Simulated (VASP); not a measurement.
# NiPS3: what each functional gives, and what it costs, part 4 of 5

How does the gap of NiPS3 depend on the functional? The start is a computed cell from the Materials Project.

VASP 6.6.1, plane waves and PAW; the level of theory is named at each step.

Still holding for the runs below: The magnetic state follows from one typed start and may not be the lowest. Experiment finds antiferromagnetic order in this phase (below 156 K, arxiv:2004.05403), so this ferromagnetic run describes another state. The valence top and the conduction bottom belong to opposite spins.

So far, least gap on mesh and path (eV): step 4 (bands, level r2SCAN) 0.735; step 5 (bands, level TB-mBJ) 1.66.

### 6. Bands with SCAN

This step: SCAN, spin-polarised from a ferromagnetic start; plane waves and PAW (Ni, P, S) (VASP 6.6.1).

SCAN adds the kinetic-energy density; it is numerically more delicate than r2SCAN.

Contents of INCAR:

```
SYSTEM = NiPS3
PREC = Accurate
ENCUT = 400
EDIFF = 1E-06
NELM = 100
ISMEAR = 0
SIGMA = 0.02
LREAL = .FALSE.
ALGO = Normal
METAGGA = SCAN
LASPH = .TRUE.
NBANDS = 64
ISPIN = 2
MAGMOM = 1 1 0 0 0 0 0 0 0 0
LMAXMIX = 4
LORBIT = 11
LWAVE = .FALSE.
LCHARG = .FALSE.
KPAR = 2
NCORE = 4
```

Contents of POSCAR:

```
NiPS3
1.0
    2.9097750000     -5.0420210000      0.0000000000
    2.9097750000      5.0420210000      0.0000000000
   -1.9263320000      0.0000000000      6.6214300000
Ni P S
2 2 6
Direct
    0.3331320000      0.6668680000      0.0000000000
    0.6668680000      0.3331320000      0.0000000000
    0.0552140000      0.0552140000      0.1648810000
    0.9447860000      0.9447860000      0.8351190000
    0.0762910000      0.4220480000      0.2292310000
    0.5779520000      0.9237090000      0.7707690000
    0.2695210000      0.2695210000      0.7706540000
    0.7304790000      0.7304790000      0.2293460000
    0.4220480000      0.0762910000      0.2292310000
    0.9237090000      0.5779520000      0.7707690000
```

Contents of KPOINTS:

```
Automatic mesh
0
Gamma
3 3 2
0 0 0
```

Contents of KPOINTS_OPT:

```
Line mode
12
Line-mode
Reciprocal
  0.00000000   0.00000000   0.00000000 GAMMA
 -0.33326251  -0.33326251   0.05512153 Y

 -0.33326251  -0.33326251   0.05512153 Y
 -0.37602631  -0.37602631   0.41792682 F

 -0.37602631  -0.37602631   0.41792682 F
 -0.29049872  -0.29049872   0.69231623 H

 -0.29049872  -0.29049872   0.69231623 H
  0.00000000   0.00000000   0.50000000 Z

  0.00000000   0.00000000   0.50000000 Z
 -0.50000000   0.50000000   0.50000000 I

 -0.50000000   0.50000000   0.50000000 I
 -0.62397369   0.37602631   0.58207318 F1

 -0.70950128   0.29049872   0.30768377 H1
 -0.66673749   0.33326251  -0.05512153 Y1

 -0.66673749   0.33326251  -0.05512153 Y1
 -0.50000000   0.50000000   0.00000000 X

 -0.50000000   0.50000000   0.00000000 X
  0.00000000   0.00000000   0.00000000 GAMMA

  0.00000000   0.00000000   0.00000000 GAMMA
 -0.50000000   0.00000000   0.00000000 N

 -0.50000000   0.00000000   0.50000000 M
  0.00000000   0.00000000   0.00000000 GAMMA
```

Potentials, in the order of the species: Ni, P and S (PBE family, release 64).

Command:

```sh
> mpirun -np 8 vasp_std
```

Output:

```text
[... set-up lines as in an earlier step ...]
 entering main loop
       N       E                     dE             d eps       ncg     rms          rms(c)
DAV:   1     0.355874371866E+03    0.35587E+03   -0.22296E+04  2048   0.815E+02
DAV:   2    -0.754320365982E+02   -0.43131E+03   -0.38925E+03  2160   0.219E+02
DAV:   3    -0.127826596340E+03   -0.52395E+02   -0.49966E+02  2488   0.848E+01
DAV:   4    -0.129566288463E+03   -0.17397E+01   -0.17249E+01  2496   0.166E+01
[...]
DAV:  18    -0.115224516921E+03    0.11315E-04   -0.94978E-07  1520   0.124E-02    0.285E-03
DAV:  19    -0.115224515381E+03    0.15402E-05   -0.46306E-07  1408   0.444E-03    0.149E-03
DAV:  20    -0.115224516250E+03   -0.86886E-06   -0.11603E-07  1408   0.171E-03
   1 F= -.11522452E+03 E0= -.11522452E+03  d E =-.413579E-18  mag=     4.0000
 Start KPOINTS_OPT (optional k-point list driver)
k-point batch [1-8\132]
       N       E                     dE             ncg
DAV:   1     0.320181772406E+04   -0.31733E+03     2048
DAV:   2    -0.228762672698E+03   -0.34306E+04     2200
DAV:   3    -0.637608892919E+03   -0.40885E+03     2488
DAV:   4    -0.650258186208E+03   -0.12649E+02     2448
DAV:   5    -0.650542631981E+03   -0.28445E+00     2704
DAV:   6    -0.650553128168E+03   -0.10496E-01     2656
DAV:   7    -0.650553622793E+03   -0.49462E-03     2984
DAV:   8    -0.650553629487E+03   -0.66943E-05     2328
DAV:   9    -0.650553629760E+03   -0.27315E-06     1768
[...]
k-point batch [129-132\132]
       N       E                     dE             ncg
DAV:   1     0.452197533233E+04    0.10554E+04     1024
DAV:   2     0.282551221248E+04   -0.16965E+04     1080
DAV:   3     0.262060234855E+04   -0.20491E+03     1224
DAV:   4     0.261425621172E+04   -0.63461E+01     1240
DAV:   5     0.261411256166E+04   -0.14365E+00     1392
DAV:   6     0.261410774743E+04   -0.48142E-02     1320
DAV:   7     0.261410751241E+04   -0.23502E-03     1512
DAV:   8     0.261410751050E+04   -0.19131E-05     1160
DAV:   9     0.261410751046E+04   -0.34522E-07      864
```

Wall time 4.1 min (8 MPI ranks of Intel Xeon 6975P-C (Granite Rapids), shared host); peak memory 2 GiB.

Parts of OUTCAR (step 6):

```text
  Total       -1.7179387     -1.7800587     -0.2377101      0.0000000      0.0000000     -0.0518702
  in kB      -14.1668205    -14.6790878     -1.9602542      0.0000000      0.0000000     -0.4277424
  external PRESSURE =     -10.2687209 kB  Pullay stress =       0.0000000 kB

 POSITION                                       TOTAL-FORCE (eV/Angst)
 -----------------------------------------------------------------------------------
      2.90977      1.68270      0.00000         0.000000     -0.015817      0.000000
      2.90977     -1.68270      0.00000         0.000000      0.015817     -0.000000
      0.00371      0.00000      1.09175         0.008276     -0.000000     -0.366270
      3.88951      0.00000      5.52968        -0.008276     -0.000000      0.366270
      1.00848      1.74331      1.51784        -0.287131     -0.500776      0.101835
      2.88474      1.74331      5.10359         0.287131     -0.500776     -0.101835
      0.08396      0.00000      5.10283        -0.575159     -0.000000     -0.128212
      3.80926      0.00000      1.51860         0.575159     -0.000000      0.128212
      1.00848     -1.74331      1.51784        -0.287131      0.500776      0.101835
      2.88474     -1.74331      5.10359         0.287131      0.500776     -0.101835
 -----------------------------------------------------------------------------------
    total drift:                                0.000000     -0.000000     -0.000000

  FREE ENERGIE OF THE ION-ELECTRON SYSTEM (eV)
  ---------------------------------------------------
  free  energy   TOTEN  =      -115.2245162499 eV

  energy  without entropy=     -115.2245162499  energy(sigma->0) =     -115.22451625

 magnetization (x)
# of ion       s       p       d       tot
------------------------------------------
    1        0.002  -0.004   1.431   1.429
    2        0.002  -0.004   1.431   1.429
    3       -0.000   0.003   0.000   0.003
    4       -0.000   0.003   0.000   0.003
    5        0.013   0.103   0.000   0.116
    6        0.013   0.103   0.000   0.116
    7        0.014   0.103   0.000   0.117
    8        0.014   0.103   0.000   0.117
    9        0.013   0.103   0.000   0.116
   10        0.013   0.103   0.000   0.116
--------------------------------------------------
tot          0.085   0.615   2.863   3.562

[... 2 parts as in an earlier step ...]

[... 1 further part left out ...]
[key lines of the parts left out:]
E-fermi :   4.6930
```

Spin up. The electronic bands at the labelled points (eV, zero at the valence-band top; v1 is the highest filled band, c1 the lowest empty one):

| point | v4 | v3 | v2 | v1 | c1 | c2 | c3 | c4 |
| --- | --- | --- | --- | --- | --- | --- | --- | --- |
| Γ | -1.22 | -1.13 | -0.38 | -0.36 | 2.43 | 3.00 | 3.56 | 3.68 |
| 0.45 of the way | -1.35 | -0.89 | -0.88 | -0.51 | 2.74 | 3.01 | 3.64 | 3.82 |
| Y | -1.26 | -1.03 | -0.74 | -0.05 | 2.02 | 2.41 | 3.27 | 3.40 |
| 0.45 of the way | -1.45 | -1.15 | -0.75 | -0.07 | 2.07 | 2.40 | 3.29 | 3.45 |
| F | -1.34 | -1.05 | -0.87 | -0.09 | 2.18 | 2.44 | 3.24 | 3.49 |
| 0.45 of the way | -1.25 | -0.93 | -0.81 | 0.00 | 2.10 | 2.37 | 3.17 | 3.26 |
| H | -1.33 | -0.70 | -0.57 | -0.08 | 2.17 | 2.45 | 3.17 | 3.38 |
| 0.45 of the way | -1.44 | -0.74 | -0.63 | -0.41 | 2.66 | 3.05 | 3.68 | 3.72 |
| Z | -1.24 | -1.12 | -0.37 | -0.32 | 2.55 | 3.08 | 3.50 | 3.81 |
| 0.45 of the way | -1.04 | -0.98 | -0.92 | -0.44 | 2.78 | 3.20 | 3.50 | 3.90 |
| I | -1.68 | -1.09 | -0.52 | -0.41 | 2.61 | 2.75 | 3.47 | 3.83 |
| 0.45 of the way | -1.55 | -1.07 | -0.60 | -0.33 | 2.49 | 2.66 | 3.33 | 3.79 |
| F1 | -1.34 | -1.05 | -0.87 | -0.09 | 2.18 | 2.44 | 3.24 | 3.49 |
| jump to H1 | -1.33 | -0.70 | -0.57 | -0.08 | 2.17 | 2.45 | 3.17 | 3.38 |
| 0.45 of the way | -1.03 | -0.85 | -0.72 | -0.05 | 2.07 | 2.45 | 3.28 | 3.29 |
| Y1 | -1.26 | -1.03 | -0.74 | -0.05 | 2.02 | 2.41 | 3.27 | 3.40 |
| 0.45 of the way | -1.23 | -1.09 | -0.43 | -0.16 | 2.25 | 2.52 | 3.17 | 3.71 |
| X | -1.27 | -1.13 | -0.34 | -0.24 | 2.56 | 2.64 | 3.48 | 3.68 |
| 0.55 of the way | -1.03 | -0.97 | -0.75 | -0.44 | 2.77 | 3.16 | 3.59 | 3.75 |
| Γ | -1.22 | -1.13 | -0.38 | -0.36 | 2.43 | 3.00 | 3.56 | 3.68 |
| 0.55 of the way | -1.07 | -1.00 | -0.82 | -0.54 | 2.83 | 3.09 | 3.61 | 3.81 |
| N | -1.31 | -1.15 | -0.59 | -0.32 | 2.60 | 2.76 | 3.49 | 3.73 |
| jump to M | -1.52 | -1.14 | -0.35 | -0.32 | 2.58 | 2.62 | 3.41 | 3.78 |
| 0.55 of the way | -1.02 | -1.00 | -0.92 | -0.46 | 2.76 | 3.17 | 3.54 | 3.67 |
| Γ | -1.22 | -1.13 | -0.38 | -0.36 | 2.43 | 3.00 | 3.56 | 3.68 |

Of the projections kept (Ni, P, S), the largest for each band there; the rest of the weight can lie on other orbitals:

| point | v4 | v3 | v2 | v1 | c1 | c2 | c3 | c4 |
| --- | --- | --- | --- | --- | --- | --- | --- | --- |
| Γ | S 0.65 | S 0.67 | S 0.68 | S 0.69 | S 0.57 | S 0.67 | S 0.53 | P 0.53 |
| Y | S 0.54 | S 0.58 | S 0.62 | S 0.73 | S 0.61 | S 0.45 | S 0.47 | S 0.44 |
| F | S 0.55 | S 0.57 | S 0.59 | S 0.72 | S 0.60 | S 0.51 | S 0.42 | S 0.48 |
| H | S 0.52 | S 0.63 | S 0.64 | S 0.72 | S 0.61 | S 0.50 | S 0.47 | S 0.49 |
| Z | S 0.67 | S 0.64 | S 0.69 | S 0.69 | S 0.59 | S 0.67 | S 0.49 | S 0.53 |
| I | Ni 0.50 | S 0.62 | S 0.64 | S 0.68 | S 0.66 | S 0.56 | S 0.54 | P 0.58 |

The gap is 1.00 eV, between states of opposite spin. LDA gave none; this run took 3.0 times the core time.

### 7. Starting orbitals for the hybrid

This step: PBEsol, spin-polarised from a ferromagnetic start; plane waves and PAW (Ni, P, S) (VASP 6.6.1).

A hybrid converges badly from random orbitals, so a cheap semilocal run writes a WAVECAR on the same mesh first.

Contents of INCAR:

```
SYSTEM = NiPS3
PREC = Accurate
ENCUT = 400
EDIFF = 1E-05
NELM = 100
ISMEAR = 0
SIGMA = 0.02
LREAL = .FALSE.
ALGO = Normal
GGA = PS
NBANDS = 50
ISPIN = 2
MAGMOM = 1 1 0 0 0 0 0 0 0 0
LASPH = .TRUE.
LMAXMIX = 4
LORBIT = 11
LWAVE = .TRUE.
LCHARG = .FALSE.
KPAR = 2
NCORE = 4
```

POSCAR is that of step 6.

KPOINTS is that of step 6.

Command:

```sh
> mpirun -np 8 vasp_std
```

Output:

```text
[... set-up lines as in an earlier step ...]
 entering main loop
       N       E                     dE             d eps       ncg     rms          rms(c)
DAV:   1     0.428381202044E+03    0.42838E+03   -0.23005E+04  1600   0.102E+03
DAV:   2    -0.247838206916E+01   -0.43086E+03   -0.39988E+03  1748   0.258E+02
DAV:   3    -0.539242616078E+02   -0.51446E+02   -0.49526E+02  2042   0.998E+01
DAV:   4    -0.558103836556E+02   -0.18861E+01   -0.18713E+01  1992   0.210E+01
DAV:   5    -0.558830641909E+02   -0.72681E-01   -0.72630E-01  2208   0.404E+00    0.302E+01
DAV:   6    -0.640023817990E+02   -0.81193E+01   -0.61013E+01  2036   0.938E+01    0.399E+01
DAV:   7    -0.523888105406E+02    0.11614E+02   -0.20823E+01  2028   0.832E+01    0.128E+01
DAV:   8    -0.531520945450E+02   -0.76328E+00   -0.83815E+00  2392   0.335E+01    0.102E+01
DAV:   9    -0.525258513530E+02    0.62624E+00   -0.18561E+00  2274   0.169E+01    0.391E+00
DAV:  10    -0.525746461296E+02   -0.48795E-01   -0.18953E-01  2336   0.252E+00    0.256E+00
DAV:  11    -0.525843086571E+02   -0.96625E-02   -0.63567E-02  2314   0.318E+00    0.112E+00
DAV:  12    -0.525841967340E+02    0.11192E-03   -0.34240E-02  2320   0.141E+00    0.485E-01
DAV:  13    -0.525846248173E+02   -0.42808E-03   -0.34208E-03  2288   0.359E-01    0.270E-01
DAV:  14    -0.525848807823E+02   -0.25596E-03   -0.69190E-04  2422   0.204E-01    0.143E-01
DAV:  15    -0.525849887701E+02   -0.10799E-03   -0.32556E-04  2292   0.211E-01    0.807E-02
DAV:  16    -0.525849865722E+02    0.21978E-05   -0.19012E-04  2446   0.129E-01    0.447E-02
DAV:  17    -0.525850044495E+02   -0.17877E-04   -0.42521E-05  1778   0.499E-02    0.435E-02
DAV:  18    -0.525850063702E+02   -0.19207E-05   -0.63420E-06   944   0.312E-02
   1 F= -.52585006E+02 E0= -.52584072E+02  d E =-.186802E-02  mag=     3.5846
 writing wavefunctions
```

The job ended after 12 s (8 MPI ranks; peak memory 1.5 GiB).

OUTCAR, selected parts (step 7):

```text
   k-points           NKPTS =      8   k-points in BZ     NKDIM =      8   number of bands    NBANDS=     50

   NELECT =      66.0000    total number of electrons

 E-fermi :   4.9787

 spin component 1
 k-point     1 :       0.0000    0.0000    0.0000
  band No.  band energies     occupation
    ...
     31       3.5185      1.00000
     32       3.9660      1.00000
     33       4.0452      1.00000
     34       4.7307      1.00000
     35       4.7476      1.00000
     36       6.7371      0.00000
     37       7.2369      0.00000
     38       7.8696      0.00000
     39       7.9823      0.00000
     40       8.3271      0.00000
    ...

 k-point     2 :       0.3333    0.0000   -0.0000
  band No.  band energies     occupation
    ...
     31       3.3160      1.00000
     32       3.9568      1.00000
     33       4.0696      1.00000
     34       4.4590      1.00000
     35       4.5812      1.00000
     36       7.2375      0.00000
     37       7.3111      0.00000
     38       7.8753      0.00000
     39       8.0863      0.00000
     40       8.4358      0.00000
    ...

  Total       -3.8311534     -3.9031770     -2.9345253      0.0000000      0.0000000     -0.0005574
  in kB      -31.5932479    -32.1871838    -24.1992885      0.0000000      0.0000000     -0.0045962
  external PRESSURE =     -29.3265734 kB  Pullay stress =       0.0000000 kB

 POSITION                                       TOTAL-FORCE (eV/Angst)
 -----------------------------------------------------------------------------------
      2.90977      1.68270      0.00000        -0.000000     -0.007340     -0.000000
      2.90977     -1.68270      0.00000        -0.000000      0.007340      0.000000
      0.00371      0.00000      1.09175         0.013565     -0.000000     -0.120456
      3.88951      0.00000      5.52968        -0.013565     -0.000000      0.120456
      1.00848      1.74331      1.51784         0.019559      0.039890     -0.255061
      2.88474      1.74331      5.10359        -0.019559      0.039890      0.255061
      0.08396      0.00000      5.10283         0.054359     -0.000000      0.241008
      3.80926      0.00000      1.51860        -0.054359     -0.000000     -0.241008
      1.00848     -1.74331      1.51784         0.019559     -0.039890     -0.255061
      2.88474     -1.74331      5.10359        -0.019559     -0.039890      0.255061
 -----------------------------------------------------------------------------------
    total drift:                                0.000000     -0.000000     -0.000000

  FREE ENERGIE OF THE ION-ELECTRON SYSTEM (eV)
  ---------------------------------------------------
  free  energy   TOTEN  =       -52.5850063702 eV

  energy  without entropy=      -52.5831383525  energy(sigma->0) =      -52.58407236

 magnetization (x)
# of ion       s       p       d       tot
------------------------------------------
    1       -0.000  -0.000   1.122   1.122
    2       -0.000  -0.000   1.122   1.122
    3       -0.000   0.008   0.000   0.008
    4       -0.000   0.008   0.000   0.008
    5        0.011   0.115   0.000   0.126
    6        0.011   0.115   0.000   0.126
    7        0.010   0.116   0.000   0.126
    8        0.010   0.116   0.000   0.126
    9        0.011   0.115   0.000   0.126
   10        0.011   0.115   0.000   0.126
--------------------------------------------------
tot          0.064   0.709   2.245   3.017

[... 7 parts as in an earlier step ...]

[... 14 further parts left out ...]
```

At this level the cell is under a tension of 2.9 GPa, so at these settings it is away from equilibrium.

This step gave:

```
SCF cycles                                        : 18
bands                                             : 50
free energy (TOTEN)                               : -52.5850 eV
energy at zero smearing                           : -52.5841 eV
Fermi energy                                      : 4.979 eV
pressure                                          : -2.933 GPa
moment of the cell, from the last line of the log : 3.585 μB
metallic                                          : yes
```

Spin moment in the PAW sphere by atom:

| atom | spin moment in the PAW sphere (μB) |
| --- | --- |
| Ni1 | 1.12 |
| Ni2 | 1.12 |
| P3 | 0.01 |
| P4 | 0.01 |
| S5 | 0.13 |
| S6 | 0.13 |
| S7 | 0.13 |
| S8 | 0.13 |
| S9 | 0.13 |
| S10 | 0.13 |

Force by atom:

| atom | x (eV/Å) | y (eV/Å) | z (eV/Å) | size |
| --- | --- | --- | --- | --- |
| Ni1 | 0.000 | -0.007 | 0.000 | 0.007 |
| Ni2 | 0.000 | 0.007 | 0.000 | 0.007 |
| P3 | 0.014 | 0.000 | -0.120 | 0.121 |
| P4 | -0.014 | 0.000 | 0.120 | 0.121 |
| S5 | 0.020 | 0.040 | -0.255 | 0.259 |
| S6 | -0.020 | 0.040 | 0.255 | 0.259 |
| S7 | 0.054 | 0.000 | 0.241 | 0.247 |
| S8 | -0.054 | 0.000 | -0.241 | 0.247 |
| S9 | 0.020 | -0.040 | -0.255 | 0.259 |
| S10 | -0.020 | -0.040 | 0.255 | 0.259 |

(Continued in part 5 of 5.)

[Lines on the potential files, build, host, timing and source positions are cut from VASP's logs without a mark.]

[Logs are printed without paths, hosts, clocks, repeated set-up lines and the standing remarks that a program may print on its own settings, such as how far it seeks lower states.]

[Hosts, paths, dates, database ids (printed as entryN), source tags and the programs' standing remarks are cut or masked in the printed files.]

[A measured line is paired with the nearest computed mode of its activity, which favours agreement.]

[In band tables of VASP the shares of atoms and orbitals are scaled to a sum of 1 inside the atoms' spheres.]
